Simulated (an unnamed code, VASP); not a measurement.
**C20N in two plane-wave programs**

Aim: how closely do two programs agree when they are given the same cell, functional and k mesh? Of the first pair: The cell is taken from a series of runs on this material, whose earlier steps may have relaxed, scaled, displaced or heated it; both programs get it as it stands.

Main program and level: unnamed code; plane waves, with VASP 6.6.1 beside it; r2SCAN.

## 1. The starting structure

The cell holds 63 atoms: 60 C and 3 N. Its edges and angles: a = 7.121 Å, b = 7.121 Å, c = 7.121 Å, α = 90.0°, β = 90.0°, γ = 90.0°. It derives from C (C (Fd-3m)). Nearest the centre at fractional (0.344, 0.344, 0.406): N62 at 1.58 Å, N61 at 1.59 Å, N63 at 1.59 Å, C45 at 2.08 Å, C12 at 2.20 Å, C4 at 2.20 Å, C13 at 2.20 Å, C19 at 2.53 Å.

## 2. The unnamed code: single point, r2SCAN, pair 1

The unnamed code runs on its default PAW (the set named soft_2) files.

With cell and atoms fixed, the geometry can't cause a difference; cores, projectors, grids and the points listed under the comparison can.

The input, input.yaml:

```yaml
crystal:
  lattice:
    - [7.12053983, 0.0, 0.0]
    - [0.0, 7.12053983, 0.0]
    - [0.0, 0.0, 7.12053983]
  atoms:
    - { symbol: C, position: [-0.000785248, -0.001305442, 0.249947678] }
    - { symbol: C, position: [-0.001177282, 0.249607532, -0.001333249] }
    - { symbol: C, position: [0.250119699, -0.001697575, -0.001346955] }
    - { symbol: "N", position: [0.240430669, 0.239915047, 0.238357621] }
    - { symbol: C, position: [0.127040697, 0.126530214, 0.369374847] }
    - { symbol: C, position: [0.125798079, 0.369201185, 0.125590094] }
    - { symbol: C, position: [0.369719967, 0.125281569, 0.125574569] }
    - { symbol: C, position: [0.00077072, 0.000247782, 0.749398819] }
    - { symbol: C, position: [0.003442252, 0.252447482, 0.497195664] }
    - { symbol: C, position: [0.25296741, 0.002932275, 0.49719866] }
    - { symbol: C, position: [0.252968674, 0.252443372, 0.746714554] }
    - { symbol: C, position: [0.125528613, 0.125013199, 0.87294791] }
    - { symbol: C, position: [0.127038752, 0.380261404, 0.623122055] }
    - { symbol: C, position: [0.380798577, 0.126523205, 0.623117719] }
    - { symbol: C, position: [0.375043315, 0.374522391, 0.875109636] }
    - { symbol: C, position: [0.00267653, 0.49696689, 0.252680245] }
    - { symbol: C, position: [7.6669e-05, 0.748957749, 0.000681251] }
    - { symbol: C, position: [0.25079868, 0.497536867, 0.001769669] }
    - { symbol: C, position: [0.250802002, 0.747876945, 0.25210342] }
    - { symbol: C, position: [0.125799601, 0.624055014, 0.380445053] }
    - { symbol: C, position: [0.124679841, 0.873215705, 0.125518806] }
    - { symbol: C, position: [0.375441298, 0.622840262, 0.126792612] }
    - { symbol: C, position: [0.375051581, 0.874533957, 0.375107794] }
    - { symbol: C, position: [-0.000791261, 0.499697876, 0.75094805] }
    - { symbol: C, position: [-0.001176198, 0.750978153, 0.5000364] }
    - { symbol: "N", position: [0.240426794, 0.511277029, 0.50973624] }
    - { symbol: C, position: [0.250119293, 0.750972517, 0.75134077] }
    - { symbol: C, position: [0.124677832, 0.624119241, 0.876426782] }
    - { symbol: C, position: [0.12553599, 0.876692709, 0.624630747] }
    - { symbol: C, position: [0.36971735, 0.624056177, 0.62435631] }
    - { symbol: C, position: [0.374886276, 0.874616939, 0.875009984] }
    - { symbol: C, position: [0.497480037, 0.002170847, 0.252669469] }
    - { symbol: C, position: [0.498058276, 0.250280855, 0.001765474] }
    - { symbol: C, position: [0.749477658, -0.000436184, 0.000683073] }
    - { symbol: C, position: [0.74838499, 0.250279298, 0.252114441] }
    - { symbol: C, position: [0.624573639, 0.125289082, 0.380443915] }
    - { symbol: C, position: [0.623359883, 0.3749263, 0.126801363] }
    - { symbol: C, position: [0.873735455, 0.124163227, 0.125527218] }
    - { symbol: C, position: [0.875044469, 0.374531128, 0.375115787] }
    - { symbol: C, position: [0.500220449, -0.001314556, 0.750948875] }
    - { symbol: "N", position: [0.511820897, 0.239905292, 0.509758185] }
    - { symbol: C, position: [0.751515599, -0.001693892, 0.500031462] }
    - { symbol: C, position: [0.751505207, 0.249609506, 0.751350417] }
    - { symbol: C, position: [0.624643741, 0.124160359, 0.876430224] }
    - { symbol: C, position: [0.624573589, 0.369199752, 0.624364388] }
    - { symbol: C, position: [0.877217015, 0.125018266, 0.624640553] }
    - { symbol: C, position: [0.875151223, 0.37437186, 0.875018563] }
    - { symbol: C, position: [0.512742163, 0.512226617, 0.237409158] }
    - { symbol: C, position: [0.499171133, 0.750595419, -0.000968552] }
    - { symbol: C, position: [0.751119769, 0.498638219, -0.000966421] }
    - { symbol: C, position: [0.751123797, 0.7506015, 0.250986576] }
    - { symbol: C, position: [0.623360032, 0.622848434, 0.374704582] }
    - { symbol: C, position: [0.624330089, 0.875674414, 0.125824332] }
    - { symbol: C, position: [0.876188214, 0.623809311, 0.125819655] }
    - { symbol: C, position: [0.875158582, 0.874622859, 0.375268546] }
    - { symbol: C, position: [0.497477393, 0.496953853, 0.747470499] }
    - { symbol: C, position: [0.498060258, 0.747878562, 0.499346872] }
    - { symbol: C, position: [0.748387677, 0.497548573, 0.499354154] }
    - { symbol: C, position: [0.749473776, 0.748967382, 0.750072809] }
    - { symbol: C, position: [0.624334697, 0.623803853, 0.873957554] }
    - { symbol: C, position: [0.62464644, 0.873221057, 0.625466487] }
    - { symbol: C, position: [0.873722662, 0.624124484, 0.625474428] }
    - { symbol: C, position: [0.874905827, 0.874394738, 0.875248833] }
basis:
  ecutwfc: 500
  xc_grid: 2
hamiltonian:
  xc: r2scan
kpoints:
  mp_grid: { grid: [1, 1, 1] }
magnetization:
  spin_polarized: true
  initial_magnetization: 1
  spin_locking: { lock_magnetization: hard }
scf:
  occupations: { method: fermi_dirac, width: 0.01 }
  max_iter: 120
  n_extra_bands: 20
  lower_state_search: "off"
output:
  forces: true
  eigenvalues: true
  eigenstates: { localisation: true }
checkpoint:
  read: "../relax.run"
  write: "../ground.run"
  compress: false
  write_wavefunctions: true
  write_every: 100000
```

The run is started by

```console
dft run input.yaml --threads 2 --pin off --max-ram 3768MiB --backend cpu --events-out ev --progress --plain --runs-dir out
```

Numbers of over 12 decimals in the logs are rounded to 6 here.

The program printed:

```text
Warning: at least one further symmetry operation maps every atom of the structure, as the run holds it, onto an atom to within 3.20e-5 (fractional), and is not used: no operation is sought that the atoms, as the run holds them, miss by more than 2.00e-5, twice crystal.symmetry.tolerance (1.0e-5). The run uses 1 unitary operations. The run imposes no operation that its atoms and lattice do not hold. Figures that only  [...]
Warning: the band count 148 (scf.n_extra_bands) hosts the net moment |M| = 1.0000 μB (N_el = 255) but caps the reachable moment at 2·n_bands − N_el = 41.0000 μB, below the 191 bands that the automatic rule leaves for it — a moment growing past the seed, or the majority channel's smearing tail, pins there with fewer empty majority states than that count leaves; raise or omit scf.n_extra_bands unless the cap is intended
Warning: This run holds its total moment fixed (magnetization.spin_locking.lock_magnetization: hard) and mixes its density by anderson or broyden (scf.mixing.algorithm, typed or taken by auto). Slabs with a fixed moment have converged under broyden above another state at the same moment, at the default mixing steps and at smaller ones, and under scf.lower_state_search: standard, light or off a state that such a mixer [...]
scf.n_extra_bands = 20 over 128 filled bands (N_el = 255.0): the run solves 148 bands
Engine: dft, x86_64-unknown-linux-gnu
Pseudopotentials: kind: paw
Pseudopotential: C, paw, valence charge 4, recommended cutoff 500 eV (meta_gga), C.paw
Pseudopotential: N, paw, valence charge 5, recommended cutoff 500 eV (meta_gga), N.paw
Functional definition: r2SCAN
  parameter k0 = 0.174
  parameter k1 = 0.065
  parameter a1 = 4.9479
  exchange = r2scan_x(k0 = k0, k1 = k1, a1 = a1)
  correlation = r2scan_c
Crystal: 63 atoms, lattice volume = 361.026 Å³
Basis set: ecut = 500 eV, 9093 PW (Γ), exchange–correlation on 108×108×108 points (8 copies of the dense FFT grid, shifted against one another)
Bands: 148, of which v1, the nominal top of the filled ones, is band 128 counted from 1 (127 counted from 0)
Symmetry: 1 space group operations
Space group: P1 (ITA 1), of the structure as read, at distance tolerance 7.1e-5 Å
Magnetic group: BNS 1.1 (UNI 1), of the structure as read, at distance tolerance 7.1e-5 Å
k-points: 1
Non-local potential: C, projectors of the file, l = 0: 2, l = 1: 2, l = 2: 1
Non-local potential: N, projectors of the file, l = 0: 2, l = 1: 2, l = 2: 1
PAW form: soft (Blöchl's): semilocal exchange-correlation on the pseudo side does not see the compensation charge
PAW frozen core: C, regenerated for the run's functional (the file was generated under x = pbe(κ = 0.804, μ = 0.219515), c = pbe(β = 0.066725))
PAW frozen core: N, regenerated for the run's functional (the file was generated under x = pbe(κ = 0.804, μ = 0.219515), c = pbe(β = 0.066725))
PAW one-centre angular grid: C, 302 points (default); XC on 239 of its mesh's 2573 points in the sphere
PAW one-centre angular grid: N, 302 points (default); XC on 160 Gauss nodes
Initial density: read from a saved state, or passed on in memory by an earlier SCF of this step, an earlier step, the calling program or the single point that the run made first
Stability of the state it starts from, as read at its close in the collinear treatment: not read, because the mixer in use, unlike msr1, does not test its closes by its own steps (another_mixer); its run was given moments
Starting moments: Σ|m| = 1 μB on 63 of 63 sites; this step starts from the density that it was given
Initial wavefunctions: those read from a saved state, or passed on in memory by an earlier step or the calling program
Functional: x = r2scan, c = r2scan; τ floored in thin density (d = 2e-4 eV/Å³)
[...]
Free energy (F): -16237.569784 eV
Harris-Foulkes:  -16237.569784 eV  (|F-HF|=2.08e-9)
Internal energy: -16237.569784 eV  (E = F + TS)
E sigma→0 (E₀):  -16237.569784 eV
Fermi energy:    15.031753 (↑ 15.732363, ↓ 14.787004) eV
--- Per-component energies (eV) ---
  E_band       = 899.244740
  E_kinetic    = 5946.683215
  E_local      = -4300.526788  (includes V_loc(G=0)·N_el)
  E_nonlocal   = 1709.992800
  E_hartree    = 1000.429498
  E_xc         = -3052.133359
  E_vxc        = -4224.488648  (∫ρ·V_xc dr)
  E_paw        = -6433.355913  (= ΣΔE_a)
  E_vpaw       = -457.963123  (= ΣTr[D̂ρ^β])
  E_aug_tail   = 0.000320  (compensation charges beyond the density's cutoff)
  E_vtau       = 224.687870  (kinetic-family band-sum trace: ∫τ·v_τ [+ j·A + Jᵃ·Aᵃ] dr)
  E_ewald      = -11107.084440
  E_core_change = -1.575118  (= ΣΔE_core)
  E_smearing   = -0.000000  (= −TS)
  E_closure    = -0.000000  (closes the sum)
  Σ components = -16237.569784   (vs F -16237.569784, Δ=0.00e0)
--- Forces (eV/Å), atoms counted from 1 ---
  atom   1  C      0.00014740    -0.00067801    -0.00039117
  atom   2  C      0.00300003    -0.00410632    -0.00117628
  atom   3  C     -0.00259314     0.00231679     0.00042276
  atom   4  N     -0.00442019    -0.00582600    -0.00509895
  atom   5  C      0.00718813     0.00464826     0.00498852
  atom   6  C      0.00376926     0.00392050     0.00615931
  atom   7  C      0.00229206     0.00350516     0.00843610
  atom   8  C     -0.00397297    -0.00256123     0.00191976
  atom   9  C      0.00703933     0.00326483    -0.00126175
  atom  10  C      0.00347763     0.00549076    -0.00399039
  atom  11  C      0.00110314     0.00204872    -0.00614831
  atom  12  C      0.00803578     0.00614319    -0.00400132
  atom  13  C      0.00678017    -0.00308282    -0.00680852
  atom  14  C     -0.00698061     0.00573712    -0.00384830
  atom  15  C      0.00108030     0.00142907    -0.00118491
  atom  16  C      0.00864302    -0.00160247    -0.00016967
  atom  17  C      0.00124714    -0.00021377     0.00010421
  atom  18  C      0.00117300    -0.00241160     0.00271414
  atom  19  C      0.00141663    -0.00458274     0.00133374
  atom  20  C      0.00350907    -0.00688127    -0.00396073
  atom  21  C      0.00596075    -0.00141979     0.00731980
  atom  22  C      0.00009476     0.00173125    -0.00020755
  atom  23  C     -0.00139654     0.00209929    -0.00013750
  atom  24  C     -0.00078141    -0.00102514     0.00049557
[...]
atom  56  C      0.00021021     0.00189136    -0.00645197
  atom  57  C     -0.00267331    -0.00390581    -0.00001937
  atom  58  C     -0.00397841    -0.00443137    -0.00054775
  atom  59  C      0.00026192    -0.00280280    -0.00093694
  atom  60  C     -0.00668340    -0.00390040    -0.00132122
  atom  61  C     -0.00794057    -0.00266696    -0.00400249
  atom  62  C      0.00151988    -0.00707126    -0.00502349
  atom  63  C      0.00151541    -0.00032841    -0.00021081
  max |Σ_I F_I| component: 4.80e-3 eV/Å
--- Band table (eV) ---
  k-point 0 ↑: bands = [... 124 lower, 12.2063, 13.4344, 13.4346, 13.9735, 17.4912, 17.6364, 17.6365, 17.8431, ... 16 higher]
  k-point 0 ↓: bands = [... 124 lower, 12.5769, 13.4770, 13.4772, 16.0900, 17.5471, 17.6435, 17.6437, 17.8501, ... 16 higher]
```

Run time: 4.9 s. Hardware: 2 threads of Intel Xeon Gold 6455B (Sapphire Rapids), shared host; peak memory 0.77 GiB.

## 3. VASP: single point, r2SCAN, pair 1

The same cell, functional, mesh and smearing now go to VASP, with its own data sets.

Lines of VASP's logs that name or quote its potential files are left out.

The input, INCAR:

```
SYSTEM = C20N
PREC = Accurate
ENCUT = 580
EDIFF = 1E-06
NELM = 200
ISMEAR = -1
SIGMA = 0.01
LREAL = Auto
ALGO = Normal
METAGGA = R2SCAN
LASPH = .TRUE.
NBANDS = 176
ISPIN = 2
MAGMOM = 0 0 0 0 -0 -0 0 0 0 0 0 0 0 -0 0 0 0.01 0.01 -0 -0 -0.01 -0 0 0 0 -0 0 -0 0 0 0.01 0 0.01 -0 -0.01 -0 -0 0 0 0 -0 -0 0 0 0.34 0.03 0.03 0.03 -0.01 -0 -0 0 0 0.01 0.01 0 -0 -0 -0 0 0.02 0.02 0.02
LORBIT = 11
LWAVE = .FALSE.
LCHARG = .FALSE.
ISIF = 2
NUPDOWN = 1
GGA_COMPAT = .FALSE.
LMIXTAU = .TRUE.
NCORE = 2
```

The input, POSCAR:

```
C20N
1.0
    7.1205398264      0.0000000000      0.0000000000
    0.0000000000      7.1205398264      0.0000000000
    0.0000000000      0.0000000000      7.1205398264
C N
60 3
Direct
    0.9992174836      0.9986852255      0.2499436374
    0.9988270334      0.2495988256      0.9986585731
    0.2501310837      0.9982947753      0.9986585731
    0.1270485714      0.1265163133      0.3693721421
    0.1258076613      0.3691923452      0.1255848940
    0.3697246033      0.1252754032      0.1255848940
    0.0007729499      0.0002406918      0.7493939590
    0.0034530467      0.2524395668      0.4971950840
    0.2529718249      0.0029207886      0.4971950840
    0.2529718249      0.2524395668      0.7467138622
    0.1255371838      0.1250049257      0.8729465821
    0.1270485714      0.3802625087      0.6231183375
    0.3807947668      0.1265163133      0.6231183375
    0.3750538613      0.3745216032      0.8751109232
    0.0026920149      0.4969555409      0.2526791099
    0.0000889478      0.7489528378      0.0006818130
    0.2508096907      0.4975318164      0.0017683482
    0.2508096907      0.7478663026      0.2521028345
    0.1258076613      0.6240497568      0.3804423056
    0.1246897796      0.8732071099      0.1255192062
    0.3754540612      0.6228365705      0.1267980803
    0.3750538613      0.8745237276      0.3751130476
    0.9992174836      0.4996910134      0.7509494253
    0.9988270334      0.7509760777      0.5000358252
    0.2501310837      0.7509760777      0.7513398755
    0.1246897796      0.6241154446      0.8764275409
    0.1255371838      0.8766880687      0.6246297252
    0.3697246033      0.6240497568      0.6243592476
    0.3748962520      0.8746209734      0.8750136774
    0.4974877990      0.0021597568      0.2526791099
    0.4980640744      0.2502774326      0.0017683482
    0.7494850959      0.9995566897      0.0006818130
    0.7483985607      0.2502774326      0.2521028345
    0.6245820149      0.1252754032      0.3804423056
    0.6233688286      0.3749218031      0.1267980803
    0.8737393680      0.1241575214      0.1255192062
    0.8750559857      0.3745216032      0.3751130476
    0.5002232715      0.9986852255      0.7509494253
    0.7515083358      0.9982947753      0.5000358252
    0.7515083358      0.2495988256      0.7513398755
    0.6246477027      0.1241575214      0.8764275409
    0.6245820149      0.3691923452      0.6243592476
    0.8772203268      0.1250049257      0.6246297252
    0.8751532315      0.3743639939      0.8750136774
    0.5127529296      0.5122206715      0.2374139793
    0.4991739812      0.7505967073      0.9990379435
    0.7511289654      0.4986417231      0.9990379435
    0.7511289654      0.7505967073      0.2509929277
    0.6233688286      0.6228365705      0.3747128477
    0.6243387162      0.8756691553      0.1258281927
    0.8762014134      0.6238064581      0.1258281927
    0.8751532315      0.8746209734      0.3752706569
    0.4974877990      0.4969555409      0.7474748940
    0.4980640744      0.7478663026      0.4993572182
    0.7483985607      0.4975318164      0.4993572182
    0.7494850959      0.7489528378      0.7500779611
    0.6243387162      0.6238064581      0.8739654955
    0.6246477027      0.8732071099      0.6254771294
    0.8737393680      0.6241154446      0.6254771294
    0.8749169665      0.8743847084      0.8752499424
    0.2404302851      0.2398980270      0.2383537516
    0.2404302851      0.5112808992      0.5097366238
    0.5118131573      0.2398980270      0.5097366238
```

The input, KPOINTS:

```
Automatic mesh
0
Gamma
1 1 1
0 0 0
```

Potentials, in the order of the species: C and N (PBE family, release 64).

The run is started by

```console
mpirun -np 8 vasp_gam
```

The program printed:

```text
[banner, memory and clock lines left out]
running    8 mpi-ranks, on    1 nodes
[...]
|                                                                             |
|               ----> ADVICE to this user running VASP <----                  |
|                                                                             |
|     You enforced a specific xc type in the INCAR file but a different       |
|     [... a line on the potential file left out ...]
|     I HOPE YOU KNOW WHAT YOU ARE DOING!                                     |
|                                                                             |

 LDA part: xc-table for (None), standard interpolation
 POSCAR, INCAR and KPOINTS ok, starting setup
[...]
entering main loop
       N       E                     dE             d eps       ncg     rms          rms(c)
DAV:   1     0.191047559934E+04    0.19105E+04   -0.17116E+05   704   0.170E+03
DAV:   2    -0.494568663480E+03   -0.24050E+04   -0.22316E+04   936   0.377E+02
DAV:   3    -0.679008944479E+03   -0.18444E+03   -0.18163E+03   888   0.103E+02
DAV:   4    -0.683035781263E+03   -0.40268E+01   -0.40054E+01   848   0.161E+01
[...]
DAV:  17    -0.607192715506E+03   -0.23875E-04   -0.32185E-05   864   0.172E-02    0.128E-02
DAV:  18    -0.607192726530E+03   -0.11024E-04   -0.41279E-06   736   0.728E-03    0.160E-03
DAV:  19    -0.607192725609E+03    0.92161E-06   -0.76779E-07   456   0.293E-03
   1 F= -.60719273E+03 E0= -.60719273E+03  d E =-.497247E-12  mag=     1.0000
```

Parts of OUTCAR (step 3):

```text
  FREE ENERGIE OF THE ION-ELECTRON SYSTEM (eV)
  ---------------------------------------------------
  free  energy   TOTEN  =      -607.1927256088 eV

  energy  without entropy=     -607.1927256088  energy(sigma->0) =     -607.19272561

 magnetization (x)
# of ion       s       p       d       tot
------------------------------------------
    1        0.000   0.005   0.000   0.006
    2        0.000   0.001   0.000   0.001
    3        0.000   0.001   0.000   0.001
    4        0.000   0.003   0.000   0.003
    5       -0.000  -0.002   0.000  -0.002
    6       -0.000  -0.002   0.000  -0.002
    7        0.000   0.001   0.000   0.001
    8        0.000   0.001   0.000   0.002
    9        0.000   0.001   0.000   0.002
   10        0.000   0.001   0.000   0.002
   11        0.000   0.000   0.000   0.000
   12        0.000   0.003   0.000   0.003
   13        0.000   0.003   0.000   0.003
[...]
--------------------------------------------------
tot          0.072   0.583   0.000   0.656

[... 1 further part left out ...]
```

The run ends at a pressure of 1.44 GPa, with forces up to 0.038 eV/Å.

## 4. Comparison

Known differences besides the potentials themselves: VASP starts from the moments at which the unnamed code ended; VASP keeps PBE cores, the unnamed code makes them for the functional; the cutoff is 500 eV in the unnamed code and 580 eV in VASP (PREC = Accurate, projectors in real space); site moments are counted in spheres of each program's own size. Total energies have different zeros and are not compared.

Compared:

| quantity | unnamed code | VASP | difference |
| --- | --- | --- | --- |
| total moment, fixed by the input (μB) | 1.00 | 1.00 | 0.00 |
| moment on C45 (μB) | 0.34 | 0.46 | -0.12 |

The largest component of a force difference here is 36 meV/Å.

[end of part 1 of 3]

[Lines on the potential files, build, host, timing and source positions are cut from VASP's logs without a mark.]

[Logs are printed without paths, hosts, clocks, repeated set-up lines and the standing remarks that a program may print on its own settings, such as how far it seeks lower states.]

[Hosts, paths, dates, database ids (printed as entryN), source tags and the programs' standing remarks are cut or masked in the printed files.]

[VASP runs that did not converge can be left out without a line of their own.]
